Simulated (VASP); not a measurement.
# CaC2 (Fmmm) in VASP: a series of runs

Runs on CaC2. Level: r2SCAN. Tasks: single point.

Program: VASP 6.6.1. These are calculated values, not measurements. Logs are shortened: lines on timing, memory, paths and dates and some standing lists are left out, and cuts for length are marked.

## 1. The cell of the first run

The structure is orthorhombic, space group Fmmm (No. 69). Conventional cell: a = 5.742 Å, b = 6.392 Å, c = 6.836 Å, α = 90.00°, β = 90.00°, γ = 90.00°. Ca (site symmetry mmm) has 6 C at 2.57 to 2.94 Å within 3.4 Å. Within 1.7 Å of C (site symmetry m2m) lie 1 C at 1.25 Å.

## 2. Single point, r2SCAN

Input file POSCAR:

```
CaC2
1.0
   -2.4167426241      2.4167426241      3.1962387411
    2.4167426241     -2.4167426241      3.1962387411
    2.0300638043      2.0300638043     -3.1962387411
Ca C
1 2
Direct
    0.0000000000      0.0000000000      0.0000000000
    0.5979128859      0.5979128859      0.0000000000
    0.4020871141      0.4020871141      0.0000000000
```

Input file INCAR.step1:

```
SYSTEM = CaC2
  ALGO = Normal
  EDIFF = 1E-4
  ENCUT = 520
  GGA = PE
  ISMEAR = 0
  LASPH = .True.
  LCHARG = .False.
  LREAL = .False.
  LWAVE = .True.
  NBANDS = 16
  NELM = 100
  PREC = Accurate
  SIGMA = 0.05
```

Input file INCAR.step2:

```
SYSTEM = CaC2
  ALGO = Normal
  EDIFF = 1E-6
  ENCUT = 520
  ISIF = 2
  ISMEAR = 0
  ISTART = 1
  LASPH = .True.
  LCHARG = .True.
  LELF = .True.
  LMIXTAU = .True.
  LREAL = .False.
  LVHAR = .True.
  LWAVE = .False.
  METAGGA = R2SCAN
  NBANDS = 16
  NELM = 100
  PREC = Accurate
  SIGMA = 0.05
```

Input file KPOINTS:

```
k-points
0
Gamma
  10 10 10
  0 0 0
```

Potentials or basis: VASP PAW PBE potentials, release 64 (Ca_sv, C).

On the command line:

```bash
$ cat potpaw_PBE.64/Ca_sv/POTCAR potpaw_PBE.64/C/POTCAR > POTCAR
$ cp INCAR.step1 INCAR
$ mpirun -np 1 vasp_std > vasp.out
$ cp INCAR.step2 INCAR
$ mpirun -np 1 vasp_std > vasp.out
```

OUTCAR:

```text
SYSTEM = CaC2
   EDIFF = 1E-6
   ENCUT = 520
   ISIF = 2
   ISMEAR = 0
   ISTART = 1
   LASPH = .True.
   LREAL = .False.
   METAGGA = R2SCAN
   NELM = 100
   PREC = Accurate

 ion  position               nearest neighbor table
   1  0.000  0.000  0.000-   2 2.57   3 2.57
   2  0.598  0.598  0.000-   3 1.25   1 2.57
   3  0.402  0.402  0.000-   2 1.25   1 2.57

  LATTYP: Found a face centered orthorhombic cell.
 ALAT       =     5.7418875290
 B/A-ratio  =     1.1133059381
 C/A-ratio  =     1.1904761904

  Lattice vectors:

 A1 = (  -2.4167426241,   2.4167426241,  -3.1962387411)
 A2 = (  -0.3866788198,   4.4468064284,   0.0000000000)
 A3 = (   2.0300638043,   2.0300638043,  -3.1962387411)

Analysis of symmetry for initial positions (statically):
=====================================================================
 Subroutine PRICEL returns:
 Original cell was already a primitive cell.

 Routine SETGRP: Setting up the symmetry group for a
 face centered orthorhombic supercell.

 Subroutine GETGRP returns: Found  8 space group operations
 (whereof  8 operations were pure point group operations)
 out of a pool of  8 trial point group operations.

The static configuration has the point symmetry D_2h.

Analysis of symmetry for dynamics (positions and initial velocities):
=====================================================================
 Subroutine PRICEL returns:
 Original cell was already a primitive cell.

 Routine SETGRP: Setting up the symmetry group for a
 face centered orthorhombic supercell.

 Subroutine GETGRP returns: Found  8 space group operations
 (whereof  8 operations were pure point group operations)
 out of a pool of  8 trial point group operations.

The dynamic configuration has the point symmetry D_2h.

 Subroutine INISYM returns: Found  8 space group operations
 (whereof  8 operations are pure point group operations),
 and found     1 'primitive' translations

----------------------------------------------------------------------------------------

                                     Primitive cell

  volume of cell :      62.7248

  direct lattice vectors                    reciprocal lattice vectors
    -2.416742624  2.416742624  3.196238741     0.019703814  0.226593863  0.156433871
     2.416742624 -2.416742624  3.196238741     0.226593863  0.019703814  0.156433871
     2.030063804  2.030063804 -3.196238741     0.246297677  0.246297677  0.000000000

  length of vectors
     4.679447821  4.679447821  4.296307739     0.276051762  0.276051762  0.348317516

  position of ions in fractional coordinates (direct lattice)
     0.000000000  0.000000000  0.000000000
     0.597912886  0.597912886  0.000000000
     0.402087114  0.402087114  0.000000000

  ion indices of the primitive-cell ions
   primitive index   ion index
                 1           1
                 2           2
                 3           3

----------------------------------------------------------------------------------------

 KPOINTS: k-points

Automatic generation of k-mesh.
 Grid dimensions read from file:
 generate k-points for:   10   10   10

 Generating k-lattice:

  Cartesian coordinates                     Fractional coordinates (reciprocal lattice)
     0.001970381  0.022659386  0.015643387     0.100000000 -0.000000000  0.000000000
     0.022659386  0.001970381  0.015643387    -0.000000000  0.100000000  0.000000000
     0.024629768  0.024629768  0.000000000     0.000000000  0.000000000  0.100000000

  Length of vectors
     0.027605176  0.027605176  0.034831752

  Shift w.r.t. Gamma in fractional coordinates (k-lattice)
     0.000000000  0.000000000  0.000000000

 Subroutine IBZKPT returns following result:
 ===========================================

 Found    171 irreducible k-points:

 Following reciprocal coordinates:
            Coordinates               Weight
  0.000000  0.000000  0.000000      1.000000
  0.100000  0.000000 -0.000000      8.000000
  0.200000  0.000000 -0.000000      8.000000
  0.300000 -0.000000 -0.000000      8.000000
  0.400000 -0.000000  0.000000      8.000000
  0.500000 -0.000000 -0.000000      4.000000
[... 16 lines left out ...]
  0.300000  0.300000  0.000000      4.000000
  0.400000  0.300000 -0.000000      8.000000
 [... further k-points ...]
   k-points           NKPTS =    171   k-points in BZ     NKDIM =    171   number of bands    NBANDS=     16
   number of dos      NEDOS =    301   number of ions     NIONS =      3
   total plane-waves  NPLWV =  41472
   dimension x,y,z NGX =    36 NGY =   36 NGZ =   32
   dimension x,y,z NGXF=    72 NGYF=   72 NGZF=   64
   ions per type =               1   2
   NGX,Y,Z   is equivalent  to a cutoff of  12.79, 12.79, 12.38 a.u.
   NGXF,Y,Z  is equivalent  to a cutoff of  25.58, 25.58, 24.76 a.u.
 SYSTEM =  CaC2
   PREC   = accura    normal or accurate (medium, high low for compatibility)
   ISTART =      1    job   : 0-new  1-cont  2-samecut
   ICHARG =      0    charge: 1-file 2-atom 10-const
   ISPIN  =      1    spin polarized calculation?
   LNONCOLLINEAR =      F non collinear calculations
   LSORBIT =      F    spin-orbit coupling
   LASPH  =      T    aspherical Exc in radial PAW
   ENCUT  =  520.0 eV  38.22 Ry    6.18 a.u.   8.70  8.70  7.99*2*pi/ulx,y,z
   NELM   =    100;   NELMIN=  2; NELMDL=  0     # of ELM steps
   EDIFF  = 0.1E-05   stopping-criterion for ELM
   LREAL  =      F    real-space projection
   EDIFFG = 0.1E-04   stopping-criterion for IOM
   NSW    =      0    number of steps for IOM
   IBRION =     -1    ionic relax: 0-MD 1-quasi-New 2-CG
   NFREE  =      0    steps in history (QN), initial steepest desc. (CG)
   ISIF   =      2    stress and relaxation
   ISYM   =      2    0-nonsym 1-usesym 2-fastsym
   POTIM  = 0.5000    time-step for ionic-motion
   TEBEG  =    0.0;   TEEND  =   0.0 temperature during run
   PSTRESS=    0.0 pullay stress
   NELECT =      18.0000    total number of electrons
   NUPDOWN=      -1.0000    fix difference up-down
   EMIN   =  10.00;   EMAX   =-10.00  energy-range for DOS
   EFERMI =   0.00;   METHOD = LEGACY
   ISMEAR =     0;   SIGMA  =   0.05  broadening in eV -4-tet -1-fermi 0-gaus
   EFERMI_NEDOS =   21; number of points for ismear=-14 and -15
   IALGO  =     38    algorithm
   IMIX   =      4    mixing-type and parameters
     AMIX     =   0.40;   BMIX     =  1.00
     AMIX_MAG =   1.60;   BMIX_MAG =  1.00
  volume/ion in A,a.u.               =      20.91       141.10
  Fermi-wavevector in a.u.,A,eV,Ry     =   1.079823  2.040570 15.864634  1.166018
  Thomas-Fermi vector in A             =   2.215798
   LORBIT       =      0    0 simple, 1 ext, 2 COOP (PROOUT), +10 PAW based schemes
   METAGGA = R2SCAN    functional components
   LHFCALC =     F    Hartree Fock is set to
   AEXX    =    0.0000 exact exchange contribution
   IVDW    =     0    specifies the selected vdW correction
   LEPSILON=     F    determine dielectric tensor
   LRPA    =     F    only Hartree local field effects (RPA)
 non-spin polarized calculation
 Gauss-broadening in eV      SIGMA  =   0.05
  energy-cutoff  :      520.00
  volume of cell :       62.72
 maximum number of plane-waves:      1712
   NGX = 17   NGY = 17   NGZ = 15

 number of electron      18.0000001 magnetization

 Free energy of the ion-electron system (eV)
  ---------------------------------------------------
  ext. energy  EPLUGINS =         0.00000000
  ---------------------------------------------------
  free energy    TOTEN  =       -26.80667263 eV

  energy without entropy =      -26.80667263  energy(sigma->0) =      -26.80667263

 E-fermi :  -0.1928     XC(G=0):  -8.6178

 val. band max:       -0.4799506777   @ k =  -0.3000  -0.4000   0.3000
 cond. band min:       2.1762664227   @ k =   0.5000   0.5000  -0.0000
 fundamental gap:      2.6562171004
 Fermi energy:        -0.1927647425

 k-point     1 :       0.0000    0.0000    0.0000
  band No.  band energies     occupation
      1     -41.4270      2.00000
      2     -21.6357      2.00000
      3     -21.5150      2.00000
      4     -21.3675      2.00000
      5     -13.1900      2.00000
      6      -2.7599      2.00000
[... 8 lines left out ...]
     15       8.4342      0.00000
     16       9.3463      0.00000

 k-point     2 :       0.1000    0.0000   -0.0000
  band No.  band energies     occupation
      1     -41.4268      2.00000
      2     -21.6368      2.00000
      3     -21.5174      2.00000
      4     -21.3696      2.00000
      5     -13.1706      2.00000
      6      -3.0676      2.00000
[... 8 lines left out ...]
     15       8.2804      0.00000
     16       9.1722      0.00000

 k-point     3 :       0.2000    0.0000   -0.0000
  band No.  band energies     occupation
      1     -41.4262      2.00000
      2     -21.6398      2.00000
      3     -21.5237      2.00000
      4     -21.3749      2.00000
      5     -13.1195      2.00000
      6      -3.4872      2.00000
[... 8 lines left out ...]
     15       7.8340      0.00000
     16       8.6898      0.00000

 k-point     4 :       0.3000   -0.0000   -0.0000
  band No.  band energies     occupation
      1     -41.4255      2.00000
      2     -21.6437      2.00000
      3     -21.5318      2.00000
      4     -21.3808      2.00000
      5     -13.0554      2.00000
      6      -3.8420      2.00000
[... 8 lines left out ...]
     15       7.2405      0.00000
     16       7.9861      0.00000

 k-point     5 :       0.4000   -0.0000    0.0000
  band No.  band energies     occupation
      1     -41.4249      2.00000
      2     -21.6470      2.00000
      3     -21.5386      2.00000
      4     -21.3850      2.00000
      5     -13.0028      2.00000
      6      -4.0777      2.00000
[... 8 lines left out ...]
     15       7.0317      0.00000
     16       7.4357      0.00000

 k-point     6 :       0.5000   -0.0000   -0.0000
  band No.  band energies     occupation
      1     -41.4247      2.00000
      2     -21.6484      2.00000
      3     -21.5412      2.00000
      4     -21.3865      2.00000
      5     -12.9826      2.00000
      6      -4.1604      2.00000
[... 8 lines left out ...]
     15       6.4592      0.00000
     16       7.5845      0.00000

 k-point     7 :       0.1000    0.1000    0.0000
  band No.  band energies     occupation
      1     -41.4264      2.00000
      2     -21.6374      2.00000
      3     -21.5230      2.00000
      4     -21.3745      2.00000
      5     -13.1307      2.00000
      6      -3.4731      2.00000
[... 8 lines left out ...]
     15       8.0412      0.00000
     16       8.6740      0.00000

 k-point     8 :       0.2000    0.1000   -0.0000
  band No.  band energies     occupation
      1     -41.4257      2.00000
      2     -21.6401      2.00000
      3     -21.5312      2.00000
      4     -21.3801      2.00000
      5     -13.0715      2.00000
      6      -3.8220      2.00000
[... 8 lines left out ...]
     15       7.6095      0.00000
     16       7.9396      0.00000

 k-point     9 :       0.3000    0.1000    0.0000
  band No.  band energies     occupation
      1     -41.4250      2.00000
      2     -21.6441      2.00000
      3     -21.5385      2.00000
      4     -21.3846      2.00000
      5     -13.0154      2.00000
      6      -4.0582      2.00000
[... 8 lines left out ...]
     15       7.1370      0.00000
     16       7.4275      0.00000
[... 172 lines left out ...]
 k-point    19 :       0.5000    0.2000   -0.0000
  band No.  band energies     occupation
      1     -41.4248      2.00000
      2     -21.6529      2.00000
      3     -21.5353      2.00000
      4     -21.3831      2.00000
      5     -13.0125      2.00000
      6      -3.8493      2.00000
[... 8 lines left out ...]
     15       7.0681      0.00000
     16       8.0511      0.00000

 k-point    20 :      -0.4000    0.2000   -0.0000
  band No.  band energies     occupation
      1     -41.4253      2.00000
      2     -21.6523      2.00000
      3     -21.5280      2.00000
      4     -21.3779      2.00000
      5     -13.0609      2.00000
      6      -3.5306      2.00000
[... 8 lines left out ...]
     15       6.9475      0.00000
     16       8.4644      0.00000

 k-point    21 :      -0.3000    0.2000   -0.0000
  band No.  band energies     occupation
      1     -41.4259      2.00000
      2     -21.6494      2.00000
      3     -21.5219      2.00000
      4     -21.3726      2.00000
      5     -13.1108      2.00000
      6      -3.1565      2.00000
[... 8 lines left out ...]
     15       7.5519      0.00000
     16       8.5956      0.00000

 k-point    22 :      -0.2000    0.2000    0.0000
  band No.  band energies     occupation
      1     -41.4264      2.00000
      2     -21.6454      2.00000
      3     -21.5186      2.00000
      4     -21.3698      2.00000
      5     -13.1435      2.00000
      6      -2.8829      2.00000
[... 8 lines left out ...]
     15       7.9560      0.00000
     16       8.8701      0.00000

 k-point    23 :       0.3000    0.3000    0.0000
  band No.  band energies     occupation
      1     -41.4245      2.00000
      2     -21.6510      2.00000
      3     -21.5416      2.00000
      4     -21.3865      2.00000
      5     -12.9822      2.00000
      6      -4.0473      2.00000
[... 8 lines left out ...]
     15       7.1181      0.00000
     16       7.5440      0.00000

 k-point    24 :       0.4000    0.3000   -0.0000
  band No.  band energies     occupation
      1     -41.4246      2.00000
      2     -21.6551      2.00000
      3     -21.5368      2.00000
      4     -21.3839      2.00000
      5     -13.0020      2.00000
      6      -3.8326      2.00000
[... 8 lines left out ...]
     15       7.1630      0.00000
     16       8.0252      0.00000

 [... further k-points ...]
[... 5 lines left out ...]
  --------------------------------------------------------------------------------------
  -------------------------------------------------------------------------------------
  Total       -2.7208511     -2.7208511     -0.7548211      0.1215604      0.0000000      0.0000000
  in kB      -69.4986019    -69.4986019    -19.2803683      3.1050130      0.0000000      0.0000000
  external PRESSURE =     -52.7591907 kB  Pullay stress =       0.0000000 kB

 VOLUME and BASIS-vectors are now :
 -----------------------------------------------------------------------------
  energy-cutoff  :      520.00
  volume of cell :       62.72
      direct lattice vectors                 reciprocal lattice vectors
    -2.416742624  2.416742624  3.196238741     0.019703814  0.226593863  0.156433871
     2.416742624 -2.416742624  3.196238741     0.226593863  0.019703814  0.156433871
     2.030063804  2.030063804 -3.196238741     0.246297677  0.246297677  0.000000000

 POSITION                                       TOTAL-FORCE (eV/Angst)
 -----------------------------------------------------------------------------------
      0.00000      0.00000      0.00000        -0.000000     -0.000000      0.000000
      0.00000      0.00000      3.82214         0.000000      0.000000      0.574036
      0.00000      0.00000      2.57033        -0.000000     -0.000000     -0.574036
 -----------------------------------------------------------------------------------
    total drift:                               -0.000000      0.000000     -0.000000

  FREE ENERGIE OF THE ION-ELECTRON SYSTEM (eV)
  ---------------------------------------------------
  free  energy   TOTEN  =       -26.8066726344 eV

  energy  without entropy=      -26.8066726344  energy(sigma->0) =      -26.80667263
```

Wall time 6.2 min (1 thread of Intel Xeon 6975P-C (Granite Rapids), shared host); peak memory 0.32 GiB.

Results:

* Free energy: -26.8067 eV
* Pressure: -5.3 GPa
* Largest force: 0.574 eV/Å
* Band gap on the k mesh: 2.66 eV, indirect (least direct gap 3.25 eV)

Forces in eV/Å, atoms in the order of the input:
```
Ca   0.000  0.000  0.000
C    0.000  0.000  0.574
C    0.000  0.000 -0.574
```

Stress tensor (GPa, compression positive):
```
-6.95  0.31  0.00
 0.31 -6.95  0.00
 0.00  0.00 -1.93
```

Caveat: the PAW data sets were made with another functional, which shifts forces and pressure a little. A k mesh can miss the band edges.

## 3. Single point, r2SCAN

This run uses another cell than the first one, of 21.03 Å³/atom, 1.006 times its volume.

Input file POSCAR:

```
CaC2
1.0
   -2.3200729192      2.3200729192      3.1962387411
    2.3200729192     -2.3200729192      3.1962387411
    2.1267335092      2.1267335092     -3.1962387411
Ca C
1 2
Direct
    0.0000000000      0.0000000000      0.0000000000
    0.5979128859      0.5979128859      0.0000000000
    0.4020871141      0.4020871141      0.0000000000
```

Input file INCAR.step1:

```
ALGO = Normal
EDIFF = 1E-4
ENCUT = 520
GGA = PE
ISMEAR = 0
LASPH = True
LCHARG = False
LREAL = False
LWAVE = True
NBANDS = 16
NELM = 80
PREC = Accurate
SIGMA = 0.05
```

Input file INCAR.step2:

```
ALGO = Normal
EDIFF = 1E-6
ENCUT = 520
ISIF = 2
ISMEAR = 0
ISTART = 1
LASPH = True
LCHARG = False
LMIXTAU = True
LREAL = False
LWAVE = False
METAGGA = R2SCAN
NBANDS = 16
NELM = 80
PREC = Accurate
SIGMA = 0.05
```

Input file KPOINTS:

```
k-points
0
Gamma
  10 10 10
```

Potentials or basis: VASP PAW PBE potentials, release 64 (Ca_sv, C).

On the command line:

```bash
$ cat potpaw_PBE.64/Ca_sv/POTCAR potpaw_PBE.64/C/POTCAR > POTCAR
$ cp INCAR.step1 INCAR
$ mpirun -np 1 vasp_std > vasp.out
$ cp INCAR.step2 INCAR
$ mpirun -np 1 vasp_std > vasp.out
```

Wall time 5.6 min (1 thread of Intel Xeon 6975P-C (Granite Rapids), shared host); peak memory 0.33 GiB.

Results (log left out):

```yaml
Free_energy: -26.7940 eV
Pressure: -6.0 GPa
Largest_force: 0.624 eV/Å
Band_gap_on_the_k_mesh: 2.75 eV, indirect (least direct gap 3.42 eV)
```

Forces in eV/Å, atoms in the order of the input:
```
Ca   0.000  0.000  0.000
C    0.000  0.000  0.624
C    0.000  0.000 -0.624
```

Stress tensor (GPa, compression positive):
```
-7.96 -0.01  0.00
-0.01 -7.96  0.00
 0.00  0.00 -2.15
```

Levels at points of the mesh, in eV from the valence-band top:
| k point | band 5 | band 6 | band 7 | band 8 | band 9 | band 10 | band 11 | band 12 | band 13 | band 14 |
| --- | --- | --- | --- | --- | --- | --- | --- | --- | --- | --- |
| (0.00, 0.00, 0.00) | -12.63 | -2.27 | -1.83 | -0.42 | -0.40 | 3.77 | 4.37 | 4.72 | 5.46 | 6.12 |
| (0.50, 0.00, 0.00) | -12.44 | -3.60 | -1.39 | -0.94 | -0.29 | 5.48 | 6.14 | 6.43 | 6.56 | 6.66 |
| (0.50, 0.50, 0.00) | -12.49 | -2.70 | -1.79 | -0.92 | -0.70 | 2.75 | 6.33 | 6.85 | 6.90 | 7.09 |
| (0.00, 0.00, 0.50) | -12.45 | -2.99 | -1.77 | -0.72 | -0.61 | 2.81 | 6.20 | 6.80 | 7.05 | 7.22 |
| (0.50, 0.50, 0.50) | -12.45 | -3.69 | -1.14 | -0.89 | -0.09 | 4.25 | 5.62 | 6.44 | 6.62 | 7.08 |

Caveat: the PAW data sets were made with another functional, which shifts forces and pressure a little. r2SCAN opens gaps a little over a GGA but as a rule still falls short of measured ones.
